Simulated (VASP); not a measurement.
# EuZn2P2: structure and properties in VASP, part 3 of 10

How well does PBEsol + U reproduce what experiment finds for EuZn2P2? The cell is relaxed first, and properties follow on it. The start is a computed cell from the Materials Project.

VASP 6.6.1, plane waves and PAW; the level of theory is named at each step.

Still holding for the runs below: The cell holds one magnetic atom, so no antiferromagnetic order fits into it. Experiment finds antiferromagnetic order in this phase (below 23 K, arxiv:2203.12739), so this ferromagnetic run describes another state. The k-mesh is coarse for a metal.

So far. Step 2 (Relaxing cell and atoms (PBEsol + U)): It ends with a largest force of 0.008 eV/Å and a pressure of 0.00 GPa. The relaxed cell has a = 4.031, c = 6.853 Å (conventional setting).

## (3) Second relaxation

Level of this step: PBEsol, DFT+U (Eu f 5 eV), spin-polarised from a ferromagnetic start (one magnetic atom a cell); plane waves and PAW (Eu, Zn, P) (VASP).

The basis stayed that of the start cell while the cell moved. A rerun from the cell reached resets it; the error of the finite cutoff stays.

INCAR

```
SYSTEM = EuZn2P2
PREC = Accurate
ENCUT = 450
EDIFF = 1E-06
NELM = 150
ISMEAR = 0
SIGMA = 0.05
LREAL = .FALSE.
ALGO = Normal
GGA = PS
NBANDS = 34
ISPIN = 2
MAGMOM = 7 0 0 0 0
LDAU = .TRUE.
LDAUTYPE = 2
LDAUL = 3 -1 -1
LDAUU = 5 0 0
LDAUJ = 0 0 0
LDAUPRINT = 1
LASPH = .TRUE.
LMAXMIX = 6
AMIX = 0.2
BMIX = 1E-04
AMIX_MAG = 0.8
BMIX_MAG = 1E-04
LORBIT = 11
LWAVE = .FALSE.
LCHARG = .FALSE.
KPAR = 4
IBRION = 2
NSW = 60
ISIF = 3
EDIFFG = -0.01
```

POSCAR

```
EuZn2P2
1.0
    4.0311289793      0.0000000000      0.0000000000
   -2.0155644897      3.4910601020      0.0000000000
    0.0000000000      0.0000000000      6.8528054717
Eu Zn P
1 2 2
Direct
    0.0000000000      0.0000000000      0.0000000000
    0.6666666700      0.3333333300      0.3670823366
    0.3333333300      0.6666666700      0.6329176634
    0.6666666700      0.3333333300      0.7313553641
    0.3333333300      0.6666666700      0.2686446359
```

KPOINTS

```
Automatic mesh
0
Gamma
6 6 4
0 0 0
```

The projector-augmented-wave data sets are Eu, Zn and P (PBE family, release 64).

Command:

```sh
$ mpirun -np 4 vasp_std
```

Output:

```text
[banner, memory and clock lines left out]
running    4 mpi-ranks, on    1 nodes
 distrk:  each k-point on    1 cores,    4 groups
 distr:  one band on    1 cores,    1 groups

 POSCAR found type information on POSCAR EuZnP
 POSCAR found :  3 types and       5 ions
 [... a notice as in an earlier step ...]

 LDA part: xc-table for (Slater+PW92), standard interpolation
 POSCAR, INCAR and KPOINTS ok, starting setup
 FFT: planning ... GRIDC
 FFT: planning ... GRID_SOFT
 FFT: planning ... GRID
 WAVECAR not read
 entering main loop
       N       E                     dE             d eps       ncg     rms          rms(c)
DAV:   1     0.318553707554E+03    0.31855E+03   -0.19810E+04  4362   0.490E+03
DAV:   2     0.372703683727E+02   -0.28128E+03   -0.25046E+03  3968   0.438E+02
DAV:   3    -0.203521259261E+02   -0.57622E+02   -0.55862E+02  4334   0.170E+02
DAV:   4    -0.253411094923E+02   -0.49890E+01   -0.49558E+01  5758   0.459E+01
DAV:   5    -0.257441242397E+02   -0.40301E+00   -0.40235E+00  6372   0.121E+01    0.368E+01
DAV:   6    -0.293483321398E+02   -0.36042E+01   -0.49890E+00  5744   0.451E+01    0.214E+01
DAV:   7    -0.293706253951E+02   -0.22293E-01   -0.28656E+00  5432   0.260E+01    0.139E+01
DAV:   8    -0.293773530530E+02   -0.67277E-02   -0.98303E-01  5400   0.122E+01    0.762E+00
DAV:   9    -0.293716091434E+02    0.57439E-02   -0.12157E-01  5816   0.345E+00    0.397E+00
DAV:  10    -0.293653955649E+02    0.62136E-02   -0.32110E-02  5584   0.237E+00    0.223E+00
DAV:  11    -0.293610045032E+02    0.43911E-02   -0.13054E-02  5368   0.109E+00    0.133E+00
DAV:  12    -0.293606373981E+02    0.36711E-03   -0.31916E-03  5256   0.330E-01    0.865E-01
DAV:  13    -0.293604351309E+02    0.20227E-03   -0.21353E-03  5008   0.449E-01    0.376E-01
DAV:  14    -0.293605046505E+02   -0.69520E-04   -0.41947E-04  5716   0.113E-01    0.122E-01
DAV:  15    -0.293604518742E+02    0.52776E-04   -0.17529E-04  5152   0.949E-02    0.678E-02
DAV:  16    -0.293604511614E+02    0.71286E-06   -0.83887E-05  4974   0.667E-02    0.386E-02
DAV:  17    -0.293604523434E+02   -0.11820E-05   -0.13697E-05  4832   0.211E-02    0.304E-02
DAV:  18    -0.293604522319E+02    0.11152E-06   -0.29183E-06  3104   0.186E-02
   1 F= -.29360452E+02 E0= -.29360163E+02  d E =-.293605E+02  mag=     7.0000
 curvature:   0.00 expect dE= 0.000E+00 dE for cont linesearch  0.000E+00
 trial: gam= 0.00000 g(F)=  0.601E-05 g(S)=  0.264E-04 ort = 0.000E+00 (trialstep = 0.100E+01)
 search vector abs. value=  0.325E-04
 reached required accuracy - stopping structural energy minimisation
```

Elapsed: 26 s, on 4 MPI ranks of Intel Xeon 6975P-C (Granite Rapids), shared host; peak memory 1.1 GiB.

From OUTCAR (step 3):

```text
  LATTYP: Found a hexagonal cell.
 ALAT       =     4.0311289793
 C/A-ratio  =     1.6999717714

The static configuration has the point symmetry D_3d.

 Found     24 irreducible k-points:

   ENCUT  =  450.0 eV  33.07 Ry    5.75 a.u.   6.97  6.97 11.85*2*pi/ulx,y,z

   NELECT =      51.0000    total number of electrons

atom =   1  type =  1  l = 3

 onsite density matrix

spin component  1

  0.9643  0.0000 -0.0000 -0.0007  0.0000 -0.0000  0.0000
  0.0000  0.9664  0.0000  0.0000  0.0063 -0.0000 -0.0000
 -0.0000  0.0000  0.9642 -0.0000 -0.0000  0.0063 -0.0000
 -0.0007  0.0000 -0.0000  0.9722  0.0000 -0.0000  0.0000
  0.0000  0.0063 -0.0000  0.0000  0.9642 -0.0000 -0.0000
 -0.0000 -0.0000  0.0063 -0.0000 -0.0000  0.9664 -0.0000
  0.0000 -0.0000 -0.0000  0.0000 -0.0000 -0.0000  0.9713

spin component  2

  0.0016  0.0000 -0.0000  0.0013  0.0000 -0.0000 -0.0000
  0.0000  0.0031 -0.0000  0.0000 -0.0005  0.0000  0.0000
 -0.0000 -0.0000  0.0015 -0.0000 -0.0000 -0.0005 -0.0000
  0.0013  0.0000 -0.0000  0.0014  0.0000 -0.0000 -0.0000
  0.0000 -0.0005 -0.0000  0.0000  0.0015  0.0000 -0.0000
 -0.0000  0.0000 -0.0005 -0.0000  0.0000  0.0031  0.0000
 -0.0000  0.0000 -0.0000 -0.0000 -0.0000  0.0000  0.0008

 occupancies and eigenvectors

  o =  0.0002  v =  0.0000  0.0000  0.0000  0.0000  0.0000  0.0000  0.0000  0.6831  0.0000  0.0000 -0.7303 -0.0000 -0.0000 -0.0000      0.0000  0.0000  0.0000  0.0000  0.0000  0.0000  0.0000  0.0000  0.0000  0.0000  0.0000  0.0000  0.0000  0.0000
  o =  0.0008  v =  0.0000  0.0000  0.0000  0.0000  0.0000  0.0000  0.0000  0.0000  0.0000  0.0000 -0.0000  0.0000  0.0000  1.0000      0.0000  0.0000  0.0000  0.0000  0.0000  0.0000  0.0000  0.0000  0.0000  0.0000  0.0000  0.0000  0.0000  0.0000
  o =  0.0013  v =  0.0000  0.0000  0.0000  0.0000  0.0000  0.0000  0.0000 -0.0000  0.1775  0.7227 -0.0000  0.6369  0.2014 -0.0000      0.0000  0.0000  0.0000  0.0000  0.0000  0.0000  0.0000  0.0000  0.0000  0.0000  0.0000  0.0000  0.0000  0.0000
  o =  0.0013  v =  0.0000  0.0000  0.0000  0.0000  0.0000  0.0000  0.0000  0.0000 -0.2014  0.6369  0.0000 -0.7227  0.1775 -0.0000      0.0000  0.0000  0.0000  0.0000  0.0000  0.0000  0.0000  0.0000  0.0000  0.0000  0.0000  0.0000  0.0000  0.0000
  o =  0.0027  v =  0.0000  0.0000  0.0000  0.0000  0.0000  0.0000  0.0000  0.7303 -0.0000 -0.0000  0.6831  0.0000  0.0000 -0.0000      0.0000  0.0000  0.0000  0.0000  0.0000  0.0000  0.0000  0.0000  0.0000  0.0000  0.0000  0.0000  0.0000  0.0000
  o =  0.0033  v =  0.0000  0.0000  0.0000  0.0000  0.0000  0.0000  0.0000 -0.0000 -0.6564  0.1965 -0.0000  0.1830 -0.7050 -0.0000      0.0000  0.0000  0.0000  0.0000  0.0000  0.0000  0.0000  0.0000  0.0000  0.0000  0.0000  0.0000  0.0000  0.0000
  o =  0.0033  v =  0.0000  0.0000  0.0000  0.0000  0.0000  0.0000  0.0000 -0.0000 -0.7050 -0.1830 -0.0000  0.1965  0.6564  0.0000      0.0000  0.0000  0.0000  0.0000  0.0000  0.0000  0.0000  0.0000  0.0000  0.0000  0.0000  0.0000  0.0000  0.0000
  o =  0.9589  v =  0.0000  0.4296 -0.5699 -0.0000 -0.5113  0.4788 -0.0000  0.0000  0.0000  0.0000  0.0000  0.0000  0.0000  0.0000      0.0000  0.0000  0.0000  0.0000  0.0000  0.0000  0.0000  0.0000  0.0000  0.0000  0.0000  0.0000  0.0000  0.0000
  o =  0.9589  v = -0.0000 -0.4788 -0.5113  0.0000  0.5699  0.4296 -0.0000  0.0000  0.0000  0.0000  0.0000  0.0000  0.0000  0.0000      0.0000  0.0000  0.0000  0.0000  0.0000  0.0000  0.0000  0.0000  0.0000  0.0000  0.0000  0.0000  0.0000  0.0000
  o =  0.9643  v =  0.9966 -0.0000 -0.0000  0.0819  0.0000  0.0000 -0.0000  0.0000  0.0000  0.0000  0.0000  0.0000  0.0000  0.0000      0.0000  0.0000  0.0000  0.0000  0.0000  0.0000  0.0000  0.0000  0.0000  0.0000  0.0000  0.0000  0.0000  0.0000
  o =  0.9713  v =  0.0000  0.0000  0.0000 -0.0000  0.0000  0.0000  1.0000  0.0000  0.0000  0.0000  0.0000  0.0000  0.0000  0.0000      0.0000  0.0000  0.0000  0.0000  0.0000  0.0000  0.0000  0.0000  0.0000  0.0000  0.0000  0.0000  0.0000  0.0000
  o =  0.9717  v = -0.0000 -0.5113 -0.4788  0.0000 -0.4296 -0.5699  0.0000  0.0000  0.0000  0.0000  0.0000  0.0000  0.0000  0.0000      0.0000  0.0000  0.0000  0.0000  0.0000  0.0000  0.0000  0.0000  0.0000  0.0000  0.0000  0.0000  0.0000  0.0000
  o =  0.9717  v =  0.0000  0.5699 -0.4296 -0.0000  0.4788 -0.5113  0.0000  0.0000  0.0000  0.0000  0.0000  0.0000  0.0000  0.0000      0.0000  0.0000  0.0000  0.0000  0.0000  0.0000  0.0000  0.0000  0.0000  0.0000  0.0000  0.0000  0.0000  0.0000
  o =  0.9723  v = -0.0819  0.0000 -0.0000  0.9966  0.0000 -0.0000  0.0000  0.0000  0.0000  0.0000  0.0000  0.0000  0.0000  0.0000      0.0000  0.0000  0.0000  0.0000  0.0000  0.0000  0.0000  0.0000  0.0000  0.0000  0.0000  0.0000  0.0000  0.0000

 E-fermi :   4.4670

 spin component 1
 k-point     1 :       0.0000    0.0000    0.0000
  band No.  band energies     occupation
    ...
     23       3.4250      1.00000
     24       3.5075      1.00000
     25       3.5075      1.00000
     26       3.5907      1.00000
     27       4.4220      0.89818
     28       4.5319      0.03318
     29       4.5319      0.03318
     30       5.1889      0.00000
     31       5.3383      0.00000
     32       5.9958      0.00000
    ...

 k-point     2 :       0.1667    0.0000    0.0000
  band No.  band energies     occupation
    ...
     25       3.5142      1.00000
     26       3.5939      1.00000
     27       3.6893      1.00000
     28       3.9934      1.00000
     29       4.0075      1.00000
     30       5.4146      0.00000
     31       6.0151      0.00000
     32       6.9276      0.00000
     33       7.2624      0.00000
     34       7.4748      0.00000

 k-point     3 :       0.3333    0.0000    0.0000
  band No.  band energies     occupation
    ...
     25       3.4953      1.00000
     26       3.5427      1.00000
     27       3.5589      1.00000
     28       3.6714      1.00000
     29       3.7104      1.00000
     30       4.7685      0.00000
     31       6.7937      0.00000
     32       7.5443      0.00000
     33       7.9184      0.00000
     34       8.1319      0.00000

 k-point     4 :       0.5000    0.0000    0.0000
  band No.  band energies     occupation
    ...
     25       3.4973      1.00000
     26       3.5313      1.00000
     27       3.5378      1.00000
     28       3.6180      1.00000
     29       3.6889      1.00000
     30       4.4679      0.48888
     31       6.8391      0.00000
     32       7.2913      0.00000
     33       8.7598      0.00000
     34       9.6189      0.00000

  Total       -0.0367604     -0.0367604     -0.0061699      0.0000000      0.0000000      0.0000000
  in kB       -0.6107152     -0.6107152     -0.1025030      0.0000000      0.0000000      0.0000000
  external PRESSURE =      -0.4413111 kB  Pullay stress =       0.0000000 kB

  energy-cutoff  :      450.00
  volume of cell :       96.44
      direct lattice vectors                 reciprocal lattice vectors
     4.031128979  0.000000000  0.000000000     0.248069463  0.143222971  0.000000000
    -2.015564490  3.491060102  0.000000000     0.000000000  0.286445942  0.000000000
     0.000000000  0.000000000  6.852805472     0.000000000  0.000000000  0.145925636

 POSITION                                       TOTAL-FORCE (eV/Angst)
 -----------------------------------------------------------------------------------
      0.00000      0.00000      0.00000        -0.000000      0.000000      0.000000
      2.01556      1.16369      2.51554         0.000000      0.000000      0.007778
     -0.00000      2.32737      4.33726        -0.000000     -0.000000     -0.007778
      2.01556      1.16369      5.01184        -0.000000      0.000000      0.001327
     -0.00000      2.32737      1.84097        -0.000000      0.000000     -0.001327
 -----------------------------------------------------------------------------------
    total drift:                               -0.000000     -0.000000      0.000000

  FREE ENERGIE OF THE ION-ELECTRON SYSTEM (eV)
  ---------------------------------------------------
  free  energy   TOTEN  =       -29.3604522319 eV

  energy  without entropy=      -29.3598740576  energy(sigma->0) =      -29.36016314

 total charge
# of ion       s       p       d       f       tot
--------------------------------------------------
    1        2.031   5.743   0.341   6.774  14.889
    2        0.553   0.508   9.759   0.000  10.820
    3        0.553   0.508   9.759   0.000  10.820
    4        1.014   1.515   0.000   0.000   2.529
    5        1.014   1.515   0.000   0.000   2.529
--------------------------------------------------
tot          5.165   9.789  19.859   6.774  41.586

 magnetization (x)
# of ion       s       p       d       f       tot
--------------------------------------------------
    1       -0.011  -0.100   0.065   6.749   6.703
    2       -0.001  -0.002  -0.001   0.000  -0.004
    3       -0.001  -0.002  -0.001   0.000  -0.004
    4       -0.005  -0.023   0.000   0.000  -0.028
    5       -0.005  -0.023   0.000   0.000  -0.028
--------------------------------------------------
tot         -0.025  -0.149   0.064   6.749   6.639

[... 4 parts as in an earlier step ...]

[... 11 further parts left out ...]
```

Little changed from the start: no atom moved by 0.005 Å and no cell edge by 0.1 %.

This step gave:

| Item | Value |
| --- | --- |
| pressure | -0.04413 GPa |
| SCF cycles over all ionic steps | 18 |

It ends with a largest force of 0.008 eV/Å and a pressure of -0.04 GPa. The volume moved by under 0.01 %: the run met its threshold at the first step.

[end of part 3 of 10]

[Lines on the potential files, build, host, timing and source positions are cut from VASP's logs without a mark.]

[Logs are printed without paths, hosts, clocks, repeated set-up lines and the standing remarks that a program may print on its own settings, such as how far it seeks lower states.]

[Hosts, paths, dates, database ids (printed as entryN), source tags and the programs' standing remarks are cut or masked in the printed files.]

[A measured line is paired with the nearest computed mode of its activity, which favours agreement.]

[In band tables of VASP the shares of atoms and orbitals are scaled to a sum of 1 inside the atoms' spheres.]
